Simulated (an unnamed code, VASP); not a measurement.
**ZnSe (Stilleite): VASP beside the unnamed code**

Aim: how closely do two programs agree when they are given the same cell, functional and k mesh? The cell is taken from a series of runs on this material, whose earlier steps may have relaxed, scaled, displaced or heated it; both programs get it as it stands.

Program: the unnamed code. Level of theory: plane waves, with VASP 6.6.1 beside it; LDA. Results are calculated unless marked as measured.

## 1. Starting point

Symmetry: F-43m, No. 216, cubic system. Conventional cell: a = 5.375 Å, b = 5.375 Å, c = 5.375 Å, α = 90.00°, β = 90.00°, γ = 90.00°. Nearest to Zn lie 4 Se at 2.33 Å. Nearest to Se lie 4 Zn at 2.33 Å. Farther neighbours and most contacts between anions are not listed.

Coordinates:

```cif
data_structure
_symmetry_space_group_name_H-M 'F-43m'
_symmetry_Int_Tables_number 216
_cell_length_a 5.3752
_cell_length_b 5.3752
_cell_length_c 5.3752
_cell_angle_alpha 90.000
_cell_angle_beta 90.000
_cell_angle_gamma 90.000
_cell_volume 155.31
loop_
_atom_site_label
_atom_site_type_symbol
_atom_site_symmetry_multiplicity
_atom_site_Wyckoff_symbol
_atom_site_fract_x
_atom_site_fract_y
_atom_site_fract_z
_atom_site_occupancy
Zn1 Zn 4 a 0.00000 0.00000 0.00000 1
Se1 Se 4 c 0.25000 0.25000 0.25000 1
```

## 2. The unnamed code: single point, LDA, pair 1

The unnamed code runs on its PAW soft_1 files.

A single point takes one fixed geometry, so differences don't come from the geometry; what else differs is listed under the comparison.

input.yaml reads:

```yaml
crystal:
  lattice:
    - [0.0, 2.6876090753, 2.6876090753]
    - [2.6876090753, 0.0, 2.6876090753]
    - [2.6876090753, 2.6876090753, 0.0]
  atoms:
    - { symbol: Zn, position: [0.0, 0.0, 0.0] }
    - { symbol: Se, position: [0.75, 0.75, 0.75] }
kpoints:
  mp_grid: { grid: [12, 12, 12] }
hamiltonian:
  xc: lda
  pseudopotentials: { kind: paw, paw: { folder: soft_1 }, xc_functional: pbe }
scf:
  occupations: { method: gaussian, width: 0.02 }
output:
  forces: true
  stress: true
  eigenvalues: true
```

Command:

```bash
> dft run input.yaml --threads 4 --pin off --max-ram 10240MiB --backend cpu --events-out ev --progress --plain --runs-dir out
```

Numbers of over 12 decimals in the logs are rounded to 6 here.

Log:

```text
Engine: dft, x86_64-unknown-linux-gnu
Pseudopotentials: kind: paw
Pseudopotential: Zn, paw, valence charge 12, recommended cutoff 420 eV (normal), soft_1/Zn.paw
Pseudopotential: Se, paw, valence charge 16, recommended cutoff 420 eV (normal), soft_1/Se.paw
Functional definition: SPW92
  exchange = slater_x
  correlation = pw_c
Crystal: 2 atoms, lattice volume = 38.827 Å³
Basis set: ecut = 420 eV, 749 PW (Γ)
Bands: 18, of which v1, the nominal top of the filled ones, is band 14 counted from 1 (13 counted from 0)
Symmetry: 24 space group operations
Space group: F-43m (ITA 216), of the structure as read, at distance tolerance 3.4e-5 Å
k-points: 72 of 1728 (time reversal used)
Non-local potential: Zn, projectors of the file, l = 0: 2, l = 1: 2, l = 2: 3, l = 3: 1
Non-local potential: Se, projectors of the file, l = 0: 2, l = 1: 2, l = 2: 3, l = 3: 1
PAW form: soft (Blöchl's): semilocal exchange-correlation on the pseudo side does not see the compensation charge
PAW frozen core: Zn, regenerated for the run's functional, and the local potential with it (the file was generated under x = pbe(κ = 0.804, μ = 0.219515), c = pbe(β = 0.066725))
PAW frozen core: Se, regenerated for the run's functional, and the local potential with it (the file was generated under x = pbe(κ = 0.804, μ = 0.219515), c = pbe(β = 0.066725))
PAW one-centre angular grid: Zn, 590 points (default); XC on 64 Gauss nodes
PAW one-centre angular grid: Se, 590 points (default); XC on 64 Gauss nodes
Initial density: superposition of atomic densities (chi_scale 0.1, normalization cell, long waves kept (reshape's long-wave potential 0.00 eV rms))
Initial wavefunctions: pseudopotential atomic-orbital guess
Functional: x = slater, c = lda
SCF iter   1: F=—  HF=-8631.059442 eV  |F-HF|=—  |Δ(HF+E_count)|=         —  Δρ=6.05e-2  dr2=8.95e-1  ethr=3.10e-3  ⟨swp⟩=6.0  Hψ=7110  notcnv=0
preconditioner: auto → none  [insulator: Δε(μ)=1.781 eV  Ē_g=13.573 eV  σ=0.020 eV  W_gap=1.00  n_scr=14 (ndim 8)  ℏωp=25.3 eV  f_vac=0.012  D(μ)=0.00/eV (n_scr^D=0)  ε∞_Penn≈4.5]
SCF iter   2: F=—  HF=-8630.828616 eV  |F-HF|=—  |Δ(HF+E_count)|=   2.31e-1  Δρ=2.81e-2  dr2=1.76e-1  ethr=3.10e-3  ⟨swp⟩=3.0  Hψ=2980  notcnv=0
SCF iter   3: F=—  HF=-8630.752794 eV  |F-HF|=—  |Δ(HF+E_count)|=   7.58e-2  Δρ=1.26e-2  dr2=3.25e-2  ethr=6.30e-4  ⟨swp⟩=2.0  Hψ=2699  notcnv=0
SCF iter   4: F=—  HF=-8630.743970 eV  |F-HF|=—  |Δ(HF+E_count)|=   8.82e-3  Δρ=2.77e-3  dr2=1.56e-3  ethr=1.16e-4  ⟨swp⟩=2.8  Hψ=2310  notcnv=0
SCF iter   5: F=—  HF=-8630.744303 eV  |F-HF|=—  |Δ(HF+E_count)|=   3.33e-4  Δρ=8.82e-4  dr2=2.37e-4  ethr=5.56e-6  ⟨swp⟩=2.0  Hψ=2741  notcnv=0
SCF iter   6: F=—  HF=-8630.744312 eV  |F-HF|=—  |Δ(HF+E_count)|=   8.36e-6  Δρ=5.51e-5  dr2=8.09e-7  ethr=8.46e-7  ⟨swp⟩=2.0  Hψ=2304  notcnv=0
SCF iter   7: F=—  HF=-8630.744311 eV  |F-HF|=—  |Δ(HF+E_count)|=   6.43e-7  Δρ=1.28e-5  dr2=7.58e-8  ethr=3.57e-10  ⟨swp⟩=7.0  Hψ=7591  notcnv=0
SCF iter   8: F=-8630.744311 eV  HF=-8630.744311 eV  |F-HF|=7.36e-9  |Δ(HF+E_count)|=   3.08e-8  Δρ=7.37e-6  dr2=1.07e-8  ethr=2.71e-10  ⟨swp⟩=3.0  Hψ=5009  notcnv=0
SCF 1 converged in 8 iterations: F = -8630.744311 eV  dr2 = 1.07e-8
  greatest PAW one-centre occupation: 1.000 electrons in one spin orbital (limit 2), on the Se atom at site 1 (counted from 0), in its partial waves of l = 2
SCF converged after 8 iterations
Free energy (F): -8630.744311 eV
Harris-Foulkes:  -8630.744311 eV  (|F-HF|=7.36e-9)
Internal energy: -8630.744311 eV  (E = F + TS)
E sigma→0 (E₀):  -8630.744311 eV
Fermi energy:    9.404338 eV
--- Per-component energies (eV) ---
  E_band       = -350.319956
  E_kinetic    = 264.343499
  E_local      = -4606.496811  (includes V_loc(G=0)·N_el)
  E_nonlocal   = 471.133027
  E_hartree    = 2141.046095
  E_xc         = -164.860248
  E_vxc        = -145.213193  (∫ρ·V_xc dr)
  E_paw        = -3870.736786  (= ΣΔE_a)
  E_vpaw       = -616.181627  (= ΣTr[D̂ρ^β])
  E_aug_tail   = -0.000650  (compensation charges beyond the density's cutoff)
  E_ewald      = -2868.946941
  E_core_change = 3.774503  (= ΣΔE_core)
  E_smearing   = -0.000000  (= −TS)
  E_closure    = 0.000000  (closes the sum)
  Σ components = -8630.744311   (vs F -8630.744311, Δ=0.00e0)
--- Forces (eV/Å), atoms counted from 1 ---
  atom   1  Zn    -0.00000000     0.00000000     0.00000000
  atom   2  Se     0.00000000     0.00000000     0.00000000
  max |Σ_I F_I| component: 2.23e-16 eV/Å
--- Stress (GPa, compression-positive) ---
        9.596584      -0.000000      -0.000000
        0.000000       9.596584       0.000000
       -0.000000       0.000000       9.596584
  P = ⅓ Tr σ = 9.5966 GPa (95.966 kbar)
--- Band table (eV; the first three rows and the last of 72) ---
  k-point 0: bands = [... 10 lower, 1.7067, 8.5536, 8.5536, 8.5536, 10.2548, 14.1847, 14.1847, 14.1847]
  k-point 1: bands = [... 10 lower, 1.7054, 7.7283, 8.4566, 8.4566, 10.8677, 14.1641, 14.3372, 14.3372]
  k-point 2: bands = [... 10 lower, 1.7033, 6.3678, 8.2135, 8.2135, 11.4483, 14.4922, 14.6787, 14.6787]
  k-point 71: bands = [... 10 lower, 2.1575, 2.9709, 5.0204, 5.0471, 13.8896, 14.7176, 15.7051, 16.0870]
```

Elapsed: 2.2 s, on 4 threads of Intel Xeon at 2.70GHz, shared host; peak memory 0.4 GiB.

The column dr2 measures how far the density is from self-consistency, as an energy; F and HF (Harris–Foulkes) agree once it is small.

The run ends at a pressure of 9.60 GPa.

## 3. VASP: single point, LDA, pair 1

The same cell, functional (in two slightly different forms), mesh and smearing now go to VASP, with its own data sets.

Lines of VASP's logs that name or quote its potential files are left out.

INCAR reads:

```
SYSTEM = ZnSe
PREC = Accurate
ENCUT = 500
EDIFF = 1E-06
NELM = 120
ISMEAR = 0
SIGMA = 0.02
LREAL = .FALSE.
ALGO = Normal
GGA = PW92
NBANDS = 15
LORBIT = 11
LWAVE = .FALSE.
LCHARG = .FALSE.
ISIF = 2
LASPH = .TRUE.
GGA_COMPAT = .FALSE.
EFERMI = MIDGAP
```

POSCAR reads:

```
ZnSe
1.0
    0.0000000000      2.6876090753      2.6876090753
    2.6876090753      0.0000000000      2.6876090753
    2.6876090753      2.6876090753      0.0000000000
Zn Se
1 1
Direct
    0.0000000000      0.0000000000      0.0000000000
    0.7500000000      0.7500000000      0.7500000000
```

KPOINTS reads:

```
Automatic mesh
0
Gamma
12 12 12
0 0 0
```

The projector-augmented-wave data sets are Zn and Se (LDA family, release 64).

Command:

```bash
> mpirun -np 1 vasp_std
```

Log:

```text
[banner, memory and clock lines left out]
running    1 mpi-ranks, on    1 nodes
 distrk:  each k-point on    1 cores,    1 groups
 distr:  one band on    1 cores,    1 groups

 POSCAR found type information on POSCAR ZnSe
 POSCAR found :  2 types and       2 ions
|                                                                             |
|               ----> ADVICE to this user running VASP <----                  |
|                                                                             |
|     You enforced a specific xc type in the INCAR file but a different       |
|     [... a line on the potential file left out ...]
|     I HOPE YOU KNOW WHAT YOU ARE DOING!                                     |
|                                                                             |

 LDA part: xc-table for (Slater(with rela. corr.)+PW92), standard interpolation
 POSCAR, INCAR and KPOINTS ok, starting setup
 FFT: planning ... GRIDC
 FFT: planning ... GRID_SOFT
 FFT: planning ... GRID
 WAVECAR not read
 entering main loop
       N       E                     dE             d eps       ncg     rms          rms(c)
DAV:   1     0.857950758887E+02    0.85795E+02   -0.87596E+03  2168   0.140E+03
DAV:   2    -0.238279211619E+01   -0.88178E+02   -0.83438E+02  2398   0.263E+02
DAV:   3    -0.753737652984E+01   -0.51546E+01   -0.51338E+01  2615   0.634E+01
DAV:   4    -0.757758466715E+01   -0.40208E-01   -0.40203E-01  2573   0.589E+00
DAV:   5    -0.757777589244E+01   -0.19123E-03   -0.19122E-03  2769   0.386E-01    0.655E+00
DAV:   6    -0.727832697386E+01    0.29945E+00   -0.61351E-01  2899   0.294E+01    0.481E+00
DAV:   7    -0.724600418923E+01    0.32323E-01   -0.20027E-01  2608   0.471E+00    0.194E+00
DAV:   8    -0.724102273977E+01    0.49814E-02   -0.46342E-03  3302   0.117E+00    0.474E-01
DAV:   9    -0.724036297766E+01    0.65976E-03   -0.11934E-03  2524   0.315E-01    0.590E-02
DAV:  10    -0.724037178272E+01   -0.88051E-05   -0.16177E-04  3023   0.158E-01    0.259E-02
DAV:  11    -0.724036680125E+01    0.49815E-05   -0.13324E-05  3160   0.664E-02    0.806E-03
DAV:  12    -0.724036660485E+01    0.19640E-06   -0.27116E-06  2536   0.148E-02
   1 F= -.72403666E+01 E0= -.72403666E+01  d E =0.000000E+00
```

OUTCAR, selected parts (step 3):

```text
ion  position               nearest neighbor table
   1  0.000  0.000  0.000-   2 2.33   2 2.33   2 2.33   2 2.33
   2  0.750  0.750  0.750-   1 2.33   1 2.33   1 2.33   1 2.33

  LATTYP: Found a face centered cubic cell.
 ALAT       =     5.3752181506

 Subroutine GETGRP returns: Found 24 space group operations
 (whereof 24 operations were pure point group operations)

The static configuration has the point symmetry T_d .

 Found     72 irreducible k-points:

   k-points           NKPTS =     72   k-points in BZ     NKDIM =     72   number of bands    NBANDS=     15

   dimension x,y,z NGX =    28 NGY =   28 NGZ =   28
   dimension x,y,z NGXF=    56 NGYF=   56 NGZF=   56

   ENCUT  =  500.0 eV  36.75 Ry    6.06 a.u.   6.93  6.93  6.93*2*pi/ulx,y,z

   NELECT =      18.0000    total number of electrons

 k-points in reciprocal lattice and weights: Automatic mesh
   0.00000000  0.00000000  0.00000000       0.001
   0.08333333  0.00000000  0.00000000       0.005
   0.16666667  0.00000000  0.00000000       0.005
   0.25000000  0.00000000  0.00000000       0.005
   0.33333333  0.00000000  0.00000000       0.005
   0.41666667  0.00000000  0.00000000       0.005
   0.50000000  0.00000000  0.00000000       0.002
   0.08333333  0.08333333  0.00000000       0.003
   0.16666667  0.08333333  0.00000000       0.014
[...]
-0.33333333  0.50000000  0.16666667       0.007
  -0.25000000  0.50000000  0.25000000       0.003

 average (electrostatic) potential at core
       1 -37.1730       2 -61.0161

 E-fermi :   3.9244

 k-point     1 :       0.0000    0.0000    0.0000
  band No.  band energies     occupation
    ...
      5      -3.8305      2.00000
      6      -3.8305      2.00000
      7       3.0467      2.00000
      8       3.0467      2.00000
      9       3.0467      2.00000
     10       4.8021      0.00000
     11       8.6657      0.00000
     12       8.6657      0.00000
     13       8.6657      0.00000
     14      13.3230      0.00000
    ...

 k-point     2 :       0.0833    0.0000    0.0000
  band No.  band energies     occupation
    ...
      5      -3.8318      2.00000
      6      -3.8318      2.00000
      7       2.2262      2.00000
      8       2.9495      2.00000
      9       2.9495      2.00000
     10       5.4082      0.00000
     11       8.6513      0.00000
     12       8.8186      0.00000
     13       8.8186      0.00000
     14      13.8080      0.00000
    ...

 k-point     3 :       0.1667    0.0000    0.0000
  band No.  band energies     occupation
    ...
      5      -3.8338      2.00000
      6      -3.8338      2.00000
      7       0.8636      2.00000
      8       2.7062      2.00000
      9       2.7062      2.00000
     10       5.9805      0.00000
     11       8.9960      0.00000
     12       9.1609      0.00000
     13       9.1609      0.00000
     14      13.6186      0.00000
    ...

  Total        2.4438362      2.4438362      2.4438362     -0.0000000     -0.0000000      0.0000000
  in kB      100.8450038    100.8450038    100.8450038     -0.0000000     -0.0000000      0.0000000
  external PRESSURE =     100.8450038 kB  Pullay stress =       0.0000000 kB

  energy-cutoff  :      500.00
  volume of cell :       38.83
      direct lattice vectors                 reciprocal lattice vectors
     0.000000000  2.687609075  2.687609075    -0.186038961  0.186038961  0.186038961
     2.687609075  0.000000000  2.687609075     0.186038961 -0.186038961  0.186038961
     2.687609075  2.687609075  0.000000000     0.186038961  0.186038961 -0.186038961

 POSITION                                       TOTAL-FORCE (eV/Angst)
 -----------------------------------------------------------------------------------
      0.00000      0.00000      0.00000         0.000000      0.000000      0.000000
      4.03141      4.03141      4.03141        -0.000000     -0.000000     -0.000000
 -----------------------------------------------------------------------------------
    total drift:                               -0.000001     -0.000001     -0.000001

  FREE ENERGIE OF THE ION-ELECTRON SYSTEM (eV)
  ---------------------------------------------------
  free  energy   TOTEN  =        -7.2403666048 eV

  energy  without entropy=       -7.2403666048  energy(sigma->0) =       -7.24036660

 total charge
# of ion       s       p       d       tot
------------------------------------------
    1        0.588   0.597   9.804  10.989
    2        1.437   2.513   0.048   3.998
--------------------------------------------------
tot          2.026   3.110   9.852  14.987

[... 3 further parts left out ...]
```

The run ends at a pressure of 10.08 GPa.

## 4. Comparison

Known differences besides the potentials themselves: the data sets hold 28 valence electrons in the unnamed code (on its PAW soft_1 files) and 18 in VASP; the cutoff is 420 eV in the unnamed code and 500 eV in VASP; VASP's log shows a relativistic correction to its local exchange, the unnamed code's none. Total energies have different zeros and are not compared.

Both answers:

```csv
quantity,unnamed code,VASP,difference
pressure (GPa),9.60,10.08,-0.49
gap on the k mesh (eV),1.701,1.755,-0.054
```

A gap on the mesh is an upper bound, since the band edges may lie between its points.

## 5. The unnamed code: single point, LDA, pair 2

With cell and atoms fixed, the geometry can't cause a difference; cores, projectors, grids and the points listed under the comparison can. The cell compared in this pair holds 40.55 Å³, against 38.83 Å³ for the pair before.

The cell is taken from a series of runs on this material, whose earlier steps may have relaxed, scaled, displaced or heated it; both programs get it as it stands.

input.yaml, the sections that differ from step 2:

```yaml
crystal:
  lattice:
    - [0.0, 2.7268497799, 2.7268497799]
    - [2.7268497799, 0.0, 2.7268497799]
    - [2.7268497799, 2.7268497799, 0.0]
  atoms:
    - { symbol: Zn, position: [0.0, 0.0, 0.0] }
    - { symbol: Se, position: [0.75, 0.75, 0.75] }
# kpoints, hamiltonian, scf, output: as in step 2
```

Command:

```bash
> dft run input.yaml --threads 4 --pin off --max-ram 10240MiB --backend cpu --events-out ev --progress --plain --runs-dir out
```

Log:

```text
[...]
Crystal: 2 atoms, lattice volume = 40.552 Å³
Basis set: ecut = 420 eV, 821 PW (Γ)
Bands: 18, of which v1, the nominal top of the filled ones, is band 14 counted from 1 (13 counted from 0)
Symmetry: 24 space group operations
[...]
k-points: 72 of 1728 (time reversal used)
[...]
--- Band table (eV; the first three rows and the last of 72) ---
  k-point 0: bands = [... 10 lower, 1.2003, 7.8718, 7.8718, 7.8718, 9.3817, 13.5351, 13.5351, 13.5351]
  k-point 1: bands = [... 10 lower, 1.1991, 7.0568, 7.7824, 7.7824, 10.0077, 13.4942, 13.6786, 13.6786]
  k-point 2: bands = [... 10 lower, 1.1974, 5.7496, 7.5572, 7.5572, 10.6199, 13.7511, 14.0024, 14.0024]
  k-point 71: bands = [... 10 lower, 1.6050, 2.5292, 4.5705, 4.5865, 13.2160, 13.8409, 14.9345, 15.4204]
[key lines of the parts left out:]
SCF converged after 8 iterations
Free energy (F): -8630.822575 eV
Fermi energy:    8.626874 eV
P = ⅓ Tr σ = 5.1038 GPa (51.038 kbar)
```

Run time: 1.9 s. Hardware: 4 threads of Intel Xeon at 2.70GHz, shared host; peak memory 0.41 GiB.

The run ends at a pressure of 5.10 GPa.

## 6. VASP: single point, LDA, pair 2

The same cell, functional (in two slightly different forms), mesh and smearing now go to VASP, with its own data sets.

INCAR is that of step 3.

POSCAR reads:

```
ZnSe
1.0
    0.0000000000      2.7268497799      2.7268497799
    2.7268497799      0.0000000000      2.7268497799
    2.7268497799      2.7268497799      0.0000000000
Zn Se
1 1
Direct
    0.0000000000      0.0000000000      0.0000000000
    0.7500000000      0.7500000000      0.7500000000
```

KPOINTS is that of step 3.

Command:

```bash
> mpirun -np 1 vasp_std
```

Log:

```text
[banner, memory and clock lines left out]
running    1 mpi-ranks, on    1 nodes
[...]
[... a notice as in an earlier step ...]

 LDA part: xc-table for (Slater(with rela. corr.)+PW92), standard interpolation
 POSCAR, INCAR and KPOINTS ok, starting setup
[...]
entering main loop
       N       E                     dE             d eps       ncg     rms          rms(c)
DAV:   1     0.868090751152E+02    0.86809E+02   -0.87779E+03  2160   0.138E+03
DAV:   2    -0.217352444662E+01   -0.88983E+02   -0.84396E+02  2391   0.266E+02
DAV:   3    -0.760307850219E+01   -0.54296E+01   -0.54077E+01  2615   0.652E+01
DAV:   4    -0.764803335292E+01   -0.44955E-01   -0.44949E-01  2524   0.620E+00
[...]
DAV:  10    -0.732370016959E+01   -0.16232E-04   -0.15437E-04  2963   0.145E-01    0.216E-02
DAV:  11    -0.732369123653E+01    0.89331E-05   -0.18527E-05  3254   0.724E-02    0.638E-03
DAV:  12    -0.732369113035E+01    0.10618E-06   -0.34353E-06  2524   0.160E-02
   1 F= -.73236911E+01 E0= -.73236911E+01  d E =0.000000E+00
```

OUTCAR, selected parts (step 6):

```text
  Total        1.3987908      1.3987908      1.3987908      0.0000000      0.0000000     -0.0000000
  in kB       55.2649400     55.2649400     55.2649400      0.0000000      0.0000000     -0.0000000
  external PRESSURE =      55.2649400 kB  Pullay stress =       0.0000000 kB

 POSITION                                       TOTAL-FORCE (eV/Angst)
 -----------------------------------------------------------------------------------
      0.00000      0.00000      0.00000         0.000000      0.000000      0.000000
      4.09027      4.09027      4.09027        -0.000000     -0.000000     -0.000000
 -----------------------------------------------------------------------------------
    total drift:                                0.000000      0.000000     -0.000000

  FREE ENERGIE OF THE ION-ELECTRON SYSTEM (eV)
  ---------------------------------------------------
  free  energy   TOTEN  =        -7.3236911304 eV

  energy  without entropy=       -7.3236911304  energy(sigma->0) =       -7.32369113

[... 1 part as in an earlier step ...]

[... 2 further parts left out ...]
[key lines of the parts left out:]
E-fermi :   3.3763
```

The run ends at a pressure of 5.53 GPa.

[end of part 1 of 2]

[Lines on the potential files, build, host, timing and source positions are cut from VASP's logs without a mark.]

[Logs are printed without paths, hosts, clocks, repeated set-up lines and the standing remarks that a program may print on its own settings, such as how far it seeks lower states.]

[Hosts, paths, dates, database ids (printed as entryN), source tags and the programs' standing remarks are cut or masked in the printed files.]

[VASP runs that did not converge can be left out without a line of their own.]
